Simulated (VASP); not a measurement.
# Which native defect does GaS form most easily?, part 16 of 17

Aim: formation energies of the vacancies and antisites of GaS, in the two limits of its composition. The start is a cell from a database of measured crystal structures.

VASP 6.6.1, plane waves and PAW; the level of theory is named at each step.

So far, formation energy of the neutral defect (eV): step 13 (energies of this defect, 31 atoms, defect vacancy, element Ga) 3.34; step 17 (this defect's formation energies, 31 atoms, defect vacancy, element S) 2.73; step 23 (energies of this defect, 32 atoms, defect substitution, element S) 3.36.

### 24. The defect cell, 32 atoms, charge 0, defect S on the Ga site

This step: PBE, spin-polarised, with small moments to start from; plane waves and PAW (S, Ga) (VASP 6.6.1).

System of this step: Ga15S17. The cell holds 32 atoms: 17 S and 15 Ga. Cell: a = 7.286 Å, b = 7.286 Å, c = 17.038 Å, α = 90.0°, β = 90.0°, γ = 120.0°. It derives from GaS. Nearest the centre at fractional (0.333, 0.167, 0.823): S1 at 0.02 Å, S7 at 2.36 Å, S6 at 2.39 Å, S8 at 2.43 Å, Ga25 at 2.50 Å, Ga19 at 3.64 Å, Ga18 at 3.64 Å, Ga20 at 3.64 Å.

Contents of INCAR:

```
SYSTEM = Ga15S17
PREC = Normal
ENCUT = 300
EDIFF = 1E-05
NELM = 120
ISMEAR = 0
SIGMA = 0.05
LREAL = Auto
ALGO = Fast
GGA = PE
ISPIN = 2
MAGMOM = 0.6 0 0 0 0 0.6 0.6 0.6 0 0 0 0 0 0 0 0 0 0 0 0 0 0 0 0 0 0 0 0 0 0 0 0
LORBIT = 11
LWAVE = True
LCHARG = .TRUE.
NCORE = 8
IBRION = 2
NSW = 50
ISIF = 2
EDIFFG = -0.03
POTIM = 0.4
MAXMIX = 40
ISYM = 0
```

Contents of POSCAR:

```
Ga15S17
1.0
    7.2862163590      0.0000000000      0.0000000000
   -3.6431081796      6.3100484646      0.0000000000
    0.0000000000      0.0000000000     17.0378239567
S Ga
17 15
Direct
    0.3335369800      0.1660386000      0.8238141700
    0.3333333300      0.1666666700      0.3866971200
    0.3333333300      0.6666666700      0.3866971200
    0.8333333300      0.1666666700      0.3866971200
    0.8333333300      0.6666666700      0.3866971200
    0.1620889000      0.3277717200      0.8897597800
    0.1654068400      0.8348973600      0.8862418300
    0.6763251100      0.3396107500      0.8878123200
    0.6666666700      0.8333333300      0.8866971200
    0.3333333300      0.1666666700      0.1133028800
    0.3333333300      0.6666666700      0.1133028800
    0.8333333300      0.1666666700      0.1133028800
    0.8333333300      0.6666666700      0.1133028800
    0.1666666700      0.3333333300      0.6133028800
    0.1666666700      0.8333333300      0.6133028800
    0.6666666700      0.3333333300      0.6133028800
    0.6666666700      0.8333333300      0.6133028800
    0.3333333300      0.6666666700      0.8226865200
    0.8333333300      0.1666666700      0.8226865200
    0.8333333300      0.6666666700      0.8226865200
    0.1666666700      0.3333333300      0.3226865200
    0.1666666700      0.8333333300      0.3226865200
    0.6666666700      0.3333333300      0.3226865200
    0.6666666700      0.8333333300      0.3226865200
    0.3372767300      0.1671136300      0.6760043300
    0.3333333300      0.6666666700      0.6773134800
    0.8333333300      0.1666666700      0.6773134800
    0.8333333300      0.6666666700      0.6773134800
    0.1666666700      0.3333333300      0.1773134800
    0.1666666700      0.8333333300      0.1773134800
    0.6666666700      0.3333333300      0.1773134800
    0.6666666700      0.8333333300      0.1773134800
```

Contents of KPOINTS:

```
Automatic mesh
0
Gamma
2 2 1
0 0 0
```

Potentials, in the order of the species: S and Ga (PBE family, release 64).

Started as:

```
mpirun -np 8 vasp_std
```

Output:

```text
[banner, memory and clock lines left out]
running    8 mpi-ranks, on    1 nodes
[...]
[... a notice as in an earlier step ...]

 LDA part: xc-table for (Slater+PW92), standard interpolation
 POSCAR, INCAR and KPOINTS ok, starting setup
[...]
entering main loop
       N       E                     dE             d eps       ncg     rms          rms(c)
DAV:   1     0.625283413736E+03    0.62528E+03   -0.42535E+04  1480   0.862E+02
DAV:   2    -0.624545358253E+02   -0.68774E+03   -0.66448E+03  1803   0.189E+02
DAV:   3    -0.131707134875E+03   -0.69253E+02   -0.68396E+02  1752   0.646E+01
DAV:   4    -0.134048528242E+03   -0.23414E+01   -0.23177E+01  1840   0.127E+01
[...]
RMM:  15    -0.130087629749E+03   -0.10877E-03   -0.24821E-04  1489   0.356E-02    0.221E-02
RMM:  16    -0.130087640917E+03   -0.11169E-04   -0.70577E-05  1216   0.183E-02    0.131E-02
RMM:  17    -0.130087646107E+03   -0.51899E-05   -0.34494E-05  1080   0.129E-02
   1 F= -.13008765E+03 E0= -.13008491E+03  d E =-.130088E+03  mag=     0.9994
[... from here on, the cycles between the ionic steps are left out ...]
   2 F= -.13029513E+03 E0= -.13029394E+03  d E =-.207480E+00  mag=     0.9918
   5 F= -.13054441E+03 E0= -.13054003E+03  d E =-.793153E-01  mag=     0.5925
   9 F= -.13083404E+03 E0= -.13083399E+03  d E =-.123622E+00  mag=     0.9995
  13 F= -.13106375E+03 E0= -.13106374E+03  d E =-.122193E+00  mag=     1.0034
  17 F= -.13119685E+03 E0= -.13119683E+03  d E =-.418870E-01  mag=     0.9990
  21 F= -.13128807E+03 E0= -.13128807E+03  d E =-.391919E-01  mag=     0.9999
  25 F= -.13130979E+03 E0= -.13130979E+03  d E =-.383534E-02  mag=     1.0023
  29 F= -.13132496E+03 E0= -.13132496E+03  d E =-.270805E-02  mag=     0.9986
  33 F= -.13132684E+03 E0= -.13132684E+03  d E =-.173488E-02  mag=     0.9996
  37 F= -.13132840E+03 E0= -.13132840E+03  d E =-.156081E-02  mag=     1.0003
  41 F= -.13132961E+03 E0= -.13132961E+03  d E =-.616133E-03  mag=     0.9988
  45 F= -.13133057E+03 E0= -.13133057E+03  d E =-.860988E-03  mag=     0.9997
  49 F= -.13133215E+03 E0= -.13133215E+03  d E =-.448062E-03  mag=     0.9981
  50 F= -.13133301E+03 E0= -.13133301E+03  d E =-.130018E-02  mag=     0.9999
[...]
opt :   6.6082  next Energy=  -131.333773 (dE=-0.207E-02)
 writing wavefunctions
```

Wall time 9.4 min (8 MPI ranks of Intel Xeon Platinum 8259CL at 2.50GHz (Skylake/Cascade Lake), shared host); peak memory 1.2 GiB.

Parts of OUTCAR (step 24):

```text
 spin component 1
 k-point     1 :       0.0000    0.0000    0.0000
  band No.  band energies     occupation
    ...
     70       0.3604      1.00000
     71       0.7097      1.00000
     72       0.9417      1.00000
     73       1.3652      1.00000
     74       1.5221      1.00000
     75       3.2458      0.00000
     76       3.3409      0.00000
     77       3.4889      0.00000
     78       3.6160      0.00000
     79       3.6308      0.00000
    ...

 k-point     2 :       0.5000   -0.0000    0.0000
  band No.  band energies     occupation
    ...
     70       0.7827      1.00000
     71       0.8392      1.00000
     72       1.0854      1.00000
     73       1.1616      1.00000
     74       1.3934      1.00000
     75       3.6253      0.00000
     76       4.1258      0.00000
     77       4.2218      0.00000
     78       4.2913      0.00000
     79       4.3375      0.00000
    ...

  Total        3.5514011      1.6873283      0.5717453      0.5909078     -0.1188541      0.1719824
  in kB        7.2637589      3.4511298      1.1694033      1.2085967     -0.2430949      0.3517595
  external PRESSURE =       3.9614306 kB  Pullay stress =       0.0000000 kB

 POSITION                                       TOTAL-FORCE (eV/Angst)
 -----------------------------------------------------------------------------------
      2.01691      1.00675     13.55560         0.029133     -0.064705     -0.018082
      1.81950      1.05493      6.58945         0.000927      0.001677      0.004621
     -0.00244      4.20790      6.59337        -0.002447      0.000956     -0.005386
      5.46290      1.05561      6.58933        -0.001337     -0.002344      0.002120
      3.64083      4.20859      6.59108        -0.002370      0.002279     -0.001225
     -0.30159      2.37445     15.42805         0.012986     -0.037911      0.001594
     -1.82913      5.60211     14.70765         0.003705      0.011232      0.006036
      4.09193      2.51706     15.50972         0.011433     -0.003883      0.027776
      1.79138      5.32500     15.09604         0.011584     -0.021779      0.023141
      1.82126      1.05447      1.93822         0.000053     -0.006402     -0.000132
     -0.00144      4.21326      1.94324         0.000333      0.002843      0.004021
      5.46398      1.05256      1.94294        -0.003212     -0.002723      0.001814
      3.64067      4.21410      1.94738        -0.001043      0.005692      0.003236
     -0.02313      1.96799     10.44048         0.016944      0.026121      0.023167
[...]
-----------------------------------------------------------------------------------
    total drift:                                0.035499     -0.026272      0.021931

  FREE ENERGIE OF THE ION-ELECTRON SYSTEM (eV)
  ---------------------------------------------------
  free  energy   TOTEN  =      -131.3330059572 eV

  energy  without entropy=     -131.3330059557  energy(sigma->0) =     -131.33300596

 magnetization (x)
# of ion       s       p       d       tot
------------------------------------------
    1        0.007   0.032   0.000   0.039
    2       -0.000   0.000   0.000   0.000
    3        0.000   0.000   0.000   0.000
    4        0.000   0.000   0.000   0.000
    5        0.000   0.000   0.000   0.000
    6        0.011   0.291   0.000   0.301
    7       -0.000   0.010   0.000   0.010
    8        0.011   0.257   0.000   0.268
    9        0.001   0.006   0.000   0.007
   10        0.000   0.001   0.000   0.001
   11        0.000   0.000   0.000   0.000
   12       -0.000  -0.000   0.000  -0.000
   13       -0.000  -0.000   0.000  -0.000
[...]
--------------------------------------------------
tot          0.026   0.599   0.010   0.636

[... 4 parts as in an earlier step ...]

[... 13 further parts left out ...]
[key lines of the parts left out:]
E-fermi :   1.9137
```

Step by step (22 of 50):

```csv
step,energy less that of the first step (eV),largest force (eV/Å)
1,0.0000,1.4675
3,-0.3748,0.5932
6,-0.4787,0.9999
8,-0.6228,1.4857
10,-0.8529,0.7509
13,-0.9761,1.0737
15,-1.0673,0.6446
17,-1.1092,0.3746
20,-1.1762,0.5475
22,-1.2017,0.4409
24,-1.2183,0.1934
27,-1.2320,0.0888
29,-1.2373,0.0614
31,-1.2388,0.0417
34,-1.2402,0.0598
36,-1.2405,0.0672
38,-1.2413,0.0532
41,-1.2420,0.0567
43,-1.2424,0.0367
45,-1.2429,0.0751
48,-1.2441,0.0612
50,-1.2454,0.0732
```

The atoms that moved most (Å):

| atom | dx | dy | dz | length |
| --- | --- | --- | --- | --- |
| S8 | 0.401 | 0.374 | 0.383 | 0.669 |
| S1 | 0.192 | -0.041 | -0.480 | 0.519 |
| S7 | 0.007 | 0.334 | -0.392 | 0.515 |
| S6 | -0.288 | 0.306 | 0.268 | 0.499 |
| Ga25 | -0.042 | -0.268 | -0.250 | 0.369 |
| S15 | -0.020 | -0.292 | -0.038 | 0.295 |
| Ga19 | -0.032 | 0.137 | 0.114 | 0.181 |
| Ga28 | -0.075 | -0.153 | 0.040 | 0.175 |

The relaxed structure:

```xyz
32
Lattice="7.2862 0.0000 0.0000 -3.6431 6.3100 0.0000 0.0000 0.0000 17.0378" Properties=species:S:1:pos:R:3 pbc="T T T"
S     2.0169    1.0068   13.5556
S     1.8195    1.0549    6.5895
S    -0.0024    4.2079    6.5934
S     5.4629    1.0556    6.5893
S     3.6408    4.2086    6.5911
S    -0.3016    2.3744   15.4280
S    -1.8291    5.6021   14.7076
S     4.0919    2.5171   15.5097
S     1.7914    5.3250   15.0960
S     1.8213    1.0545    1.9382
S    -0.0014    4.2133    1.9432
S     5.4640    1.0526    1.9429
S     3.6407    4.2141    1.9474
S    -0.0231    1.9680   10.4405
S    -1.8413    4.9669   10.4110
S     3.6301    1.9772   10.4171
S     1.8004    5.2106   10.5230
Ga    0.0028    4.1850   14.0577
Ga    5.4330    1.1886   14.1303
Ga    3.6026    4.2175   14.0482
Ga   -0.0021    2.1065    5.4986
Ga   -1.8230    5.2604    5.5032
Ga    3.6420    2.1063    5.4986
Ga    1.8182    5.2606    5.5038
Ga    1.8068    0.7863   11.2676
Ga    0.0356    4.0567   11.5948
Ga    5.4367    1.0024   11.6480
Ga    3.5686    4.0533   11.5796
Ga   -0.0001    2.1071    3.0233
Ga   -1.8223    5.2639    3.0307
Ga    3.6421    2.1068    3.0242
Ga    1.8184    5.2632    3.0332
```

The run used up its steps with a largest force of 0.07 eV/Å at its last finished step, so it is continued.

### 25. Going on with the relaxation, 32 atoms, spin collinear, charge 0

Changes to INCAR since step 24:

```diff
@@ -16,3 +16,3 @@
 NCORE = 8
-IBRION = 2
+IBRION = 1
 NSW = 50
@@ -20,3 +20,3 @@
 EDIFFG = -0.03
-POTIM = 0.4
+POTIM = 0.3
 MAXMIX = 40
```

Contents of POSCAR:

```
Ga15S17
1.0
    7.2862163590      0.0000000000      0.0000000000
   -3.6431081796      6.3100484646      0.0000000000
    0.0000000000      0.0000000000     17.0378239567
S Ga
17 15
Direct
    0.3565859964      0.1595472099      0.7956179460
    0.3333093174      0.1671827770      0.3867544067
    0.3330940064      0.6668575265      0.3869841180
    0.8334026526      0.1672899783      0.3867473016
    0.8331705611      0.6669656169      0.3868497714
    0.1467570950      0.3762965826      0.9055176473
    0.1928635517      0.8878077884      0.8632351777
    0.7610482863      0.3988977556      0.9103111093
    0.6678047460      0.8438918824      0.8860312647
    0.3335147373      0.1671091106      0.1137599659
    0.3336551847      0.6677058680      0.1140543127
    0.8333101286      0.1668071457      0.1140371321
    0.8335848353      0.6678395930      0.1142977245
    0.1527656256      0.3118814151      0.6127825474
    0.1408609524      0.7871358675      0.6110540501
    0.6548797504      0.3133389244      0.6114101441
    0.6599826230      0.8257631061      0.6176238969
    0.3319974308      0.6632243895      0.8250850816
    0.8398341641      0.1883591347      0.8293508962
    0.8286242273      0.6683748864      0.8245306588
    0.1666321151      0.3338364012      0.3227277069
    0.1666266941      0.8336612302      0.3230004030
    0.6667464606      0.3338049259      0.3227262011
    0.6663790413      0.8336782898      0.3230337465
    0.3102881417      0.1246132386      0.6613279232
    0.3263330501      0.6429006520      0.6805356454
    0.8255878080      0.1588634520      0.6836562386
    0.8109537323      0.6423585968      0.6796426215
    0.1669495347      0.3339277690      0.1774439308
    0.1670024823      0.8342014020      0.1778826985
    0.6668054111      0.3338767939      0.1774993757
    0.6666175463      0.8340994201      0.1780294259
```

KPOINTS is that of step 24.

Started as:

```
mpirun -np 8 vasp_std
```

Output:

```text
[... set-up lines as in an earlier step ...]
 entering main loop
       N       E                     dE             d eps       ncg     rms          rms(c)
DAV:   1     0.625630671210E+03    0.62563E+03   -0.42564E+04  1480   0.862E+02
DAV:   2    -0.635900568271E+02   -0.68922E+03   -0.66450E+03  1784   0.189E+02
DAV:   3    -0.132638647122E+03   -0.69049E+02   -0.67955E+02  1680   0.645E+01
DAV:   4    -0.135313900307E+03   -0.26753E+01   -0.26518E+01  1888   0.133E+01
[...]
RMM:  16    -0.131332977199E+03   -0.14155E-04   -0.65389E-05  1210   0.175E-02    0.167E-02
RMM:  17    -0.131332989480E+03   -0.12282E-04   -0.38176E-05  1090   0.132E-02    0.739E-03
RMM:  18    -0.131332990162E+03   -0.68214E-06   -0.83546E-06   868   0.661E-03
   1 F= -.13133299E+03 E0= -.13133299E+03  d E =-.131333E+03  mag=     0.9998
[... from here on, the cycles between the ionic steps are left out ...]
   2 F= -.13133348E+03 E0= -.13133348E+03  d E =-.489733E-03  mag=     0.9991
   3 F= -.13133389E+03 E0= -.13133389E+03  d E =-.412152E-03  mag=     0.9999
   4 F= -.13133414E+03 E0= -.13133414E+03  d E =-.251062E-03  mag=     1.0003
   5 F= -.13133441E+03 E0= -.13133441E+03  d E =-.269636E-03  mag=     1.0003
   6 F= -.13133470E+03 E0= -.13133470E+03  d E =-.282255E-03  mag=     1.0001
   7 F= -.13133504E+03 E0= -.13133504E+03  d E =-.342588E-03  mag=     1.0002
   8 F= -.13133538E+03 E0= -.13133538E+03  d E =-.346678E-03  mag=     1.0002
   9 F= -.13133571E+03 E0= -.13133571E+03  d E =-.327346E-03  mag=     1.0001
  10 F= -.13133614E+03 E0= -.13133614E+03  d E =-.423949E-03  mag=     1.0000
  11 F= -.13133660E+03 E0= -.13133660E+03  d E =-.461256E-03  mag=     0.9998
  12 F= -.13133661E+03 E0= -.13133661E+03  d E =-.110562E-04  mag=     0.9999
  13 F= -.13133508E+03 E0= -.13133508E+03  d E =0.153232E-02  mag=     1.0028
  14 F= -.13133864E+03 E0= -.13133864E+03  d E =-.356453E-02  mag=     1.0059
 BRION: g(F)=  0.810E-04 g(S)=  0.000E+00
 BRIONS problems: POTIM should be increased
 retain N=  1 mean eig=19.44
 eig:  19.441
 reached required accuracy - stopping structural energy minimisation
 writing wavefunctions
```

Run time: 2.1 min. Hardware: 8 MPI ranks; peak memory 1.2 GiB; 17 min of CPU time.

From OUTCAR (step 25):

```text
  Total        3.5166544      1.8255385      0.5120462      0.7211860      0.1184897      0.2085743
  in kB        7.1926907      3.7338141      1.0472994      1.4750575      0.2423497      0.4266017
  external PRESSURE =       3.9912681 kB  Pullay stress =       0.0000000 kB

 POSITION                                       TOTAL-FORCE (eV/Angst)
 -----------------------------------------------------------------------------------
      2.07389      0.98145     13.55238         0.027696     -0.002038     -0.003262
      1.81795      1.05512      6.59291        -0.001059      0.002195      0.001454
     -0.00420      4.20786      6.59341         0.000084      0.000610      0.004010
      5.46142      1.05622      6.59209        -0.000060      0.000069      0.000665
      3.63902      4.20895      6.59296         0.001664      0.002013      0.001830
     -0.27471      2.34733     15.40755         0.019877     -0.017375     -0.012366
     -1.83238      5.58531     14.70401        -0.002175     -0.004292      0.004873
      4.11167      2.52554     15.51871         0.013467      0.011663     -0.000171
      1.78564      5.32135     15.10270        -0.006570     -0.006293     -0.004817
      1.82002      1.05450      1.93917         0.000858     -0.000152      0.001950
     -0.00322      4.21353      1.94673        -0.001414      0.000844      0.002171
      5.46143      1.05301      1.94606        -0.004055      0.003104      0.003904
      3.63896      4.21532      1.95063         0.000512      0.002879      0.000170
     -0.02659      1.97765     10.44566        -0.000466     -0.005259      0.001901
[...]
-----------------------------------------------------------------------------------
    total drift:                                0.031874     -0.025173      0.013324

  FREE ENERGIE OF THE ION-ELECTRON SYSTEM (eV)
  ---------------------------------------------------
  free  energy   TOTEN  =      -131.3386400893 eV

  energy  without entropy=     -131.3386400890  energy(sigma->0) =     -131.33864009

 magnetization (x)
# of ion       s       p       d       tot
------------------------------------------
    1        0.007   0.034   0.000   0.040
    2        0.000   0.000   0.000   0.000
    3        0.000   0.000   0.000   0.000
    4        0.000   0.000   0.000   0.000
    5        0.000   0.000   0.000   0.000
    6        0.011   0.294   0.000   0.305
    7       -0.000   0.010   0.000   0.010
    8        0.011   0.252   0.000   0.263
    9        0.001   0.006   0.000   0.007
   10        0.000   0.001   0.000   0.001
   11        0.000   0.000   0.000   0.000
   12       -0.000   0.000   0.000  -0.000
   13       -0.000   0.000   0.000  -0.000
[...]
--------------------------------------------------
tot          0.026   0.599   0.010   0.635

[... 3 parts as in an earlier step ...]

[... 1 further part left out ...]
[key lines of the parts left out:]
E-fermi :   1.8893
```

Step by step:

```csv
step,energy less that of the first step (eV),largest force (eV/Å)
1,0.0000,0.0729
2,-0.0005,0.0504
3,-0.0009,0.0414
4,-0.0012,0.0397
5,-0.0014,0.0402
6,-0.0017,0.0370
7,-0.0020,0.0350
8,-0.0024,0.0347
9,-0.0027,0.0335
10,-0.0031,0.0307
11,-0.0036,0.0301
12,-0.0036,0.0339
13,-0.0021,0.0424
14,-0.0057,0.0292
```

The atoms that moved most (Å):

| atom | dx | dy | dz | length |
| --- | --- | --- | --- | --- |
| S1 | 0.057 | -0.025 | -0.003 | 0.062 |
| S6 | 0.027 | -0.027 | -0.021 | 0.043 |
| S8 | 0.020 | 0.008 | 0.009 | 0.023 |
| S7 | -0.003 | -0.017 | -0.004 | 0.017 |
| Ga20 | -0.015 | -0.007 | -0.001 | 0.017 |
| S15 | -0.008 | 0.014 | 0.000 | 0.016 |
| Ga25 | 0.000 | 0.016 | -0.002 | 0.016 |
| S16 | -0.002 | 0.013 | -0.003 | 0.014 |

The relaxed structure:

```xyz
32
Lattice="7.2862 0.0000 0.0000 -3.6431 6.3100 0.0000 0.0000 0.0000 17.0378" Properties=species:S:1:pos:R:3 pbc="T T T"
S     2.0739    0.9814   13.5524
S     1.8180    1.0551    6.5929
S    -0.0042    4.2079    6.5934
S     5.4614    1.0562    6.5921
S     3.6390    4.2090    6.5930
S    -0.2747    2.3473   15.4075
S    -1.8324    5.5853   14.7040
S     4.1117    2.5255   15.5187
S     1.7856    5.3213   15.1027
S     1.8200    1.0545    1.9392
S    -0.0032    4.2135    1.9467
S     5.4614    1.0530    1.9461
S     3.6390    4.2153    1.9506
S    -0.0266    1.9777   10.4457
S    -1.8496    4.9809   10.4106
S     3.6282    1.9905   10.4137
S     1.7919    5.2130   10.5134
Ga    0.0040    4.1780   14.0555
Ga    5.4275    1.1850   14.1263
Ga    3.5876    4.2104   14.0467
Ga   -0.0032    2.1060    5.5000
Ga   -1.8249    5.2611    5.5056
Ga    3.6401    2.1064    5.5016
Ga    1.8170    5.2617    5.5062
Ga    1.8065    0.8023   11.2659
Ga    0.0269    4.0656   11.5923
Ga    5.4285    1.0036   11.6431
Ga    3.5601    4.0624   11.5780
Ga   -0.0014    2.1068    3.0249
Ga   -1.8239    5.2654    3.0336
Ga    3.6392    2.1080    3.0274
Ga    1.8168    5.2637    3.0357
```

Spin moment in the PAW sphere by element, in μB:

| element | atoms | mean | spread (r.m.s.) | least | largest |
| --- | --- | --- | --- | --- | --- |
| S | 17 | 0.037 | 0.091 | -0.001 | 0.305 |
| Ga | 15 | 0.000 | 0.003 | -0.005 | 0.009 |

The atoms nearest the centre:

| atom | distance (Å) | spin moment in the PAW sphere (μB) |
| --- | --- | --- |
| S1 | 0.53 | 0.040 |
| S7 | 1.90 | 0.010 |
| Ga25 | 2.76 | 0.009 |
| S6 | 2.83 | 0.305 |
| S8 | 3.11 | 0.263 |
| Ga19 | 3.61 | -0.005 |
| Ga18 | 3.62 | -0.003 |
| Ga20 | 3.62 | 0.001 |
| S14 | 4.13 | 0.003 |
| S16 | 4.14 | 0.003 |
| Ga28 | 4.25 | 0.000 |
| Ga26 | 4.26 | 0.000 |
| S9 | 4.28 | 0.007 |
| Ga27 | 4.32 | -0.002 |

The run ended after 14 ionic steps, 0.006 eV below its first step, once the forces on the free atoms met EDIFFG = -0.03.

S left its start by 0.53 Å, and its nearest neighbours now lie at 2.08, 2.31 and 3.23 Å.

[end of part 16 of 17]

[Lines on the potential files, build, host, timing and source positions are cut from VASP's logs without a mark.]

[Logs are printed without paths, hosts, clocks, repeated set-up lines and the standing remarks that a program may print on its own settings, such as how far it seeks lower states.]

[Hosts, paths, dates, database ids (printed as entryN), source tags and the programs' standing remarks are cut or masked in the printed files.]

[In band tables of VASP the shares of atoms and orbitals are scaled to a sum of 1 inside the atoms' spheres.]

[Runs that stopped without an error message from VASP are left out.]
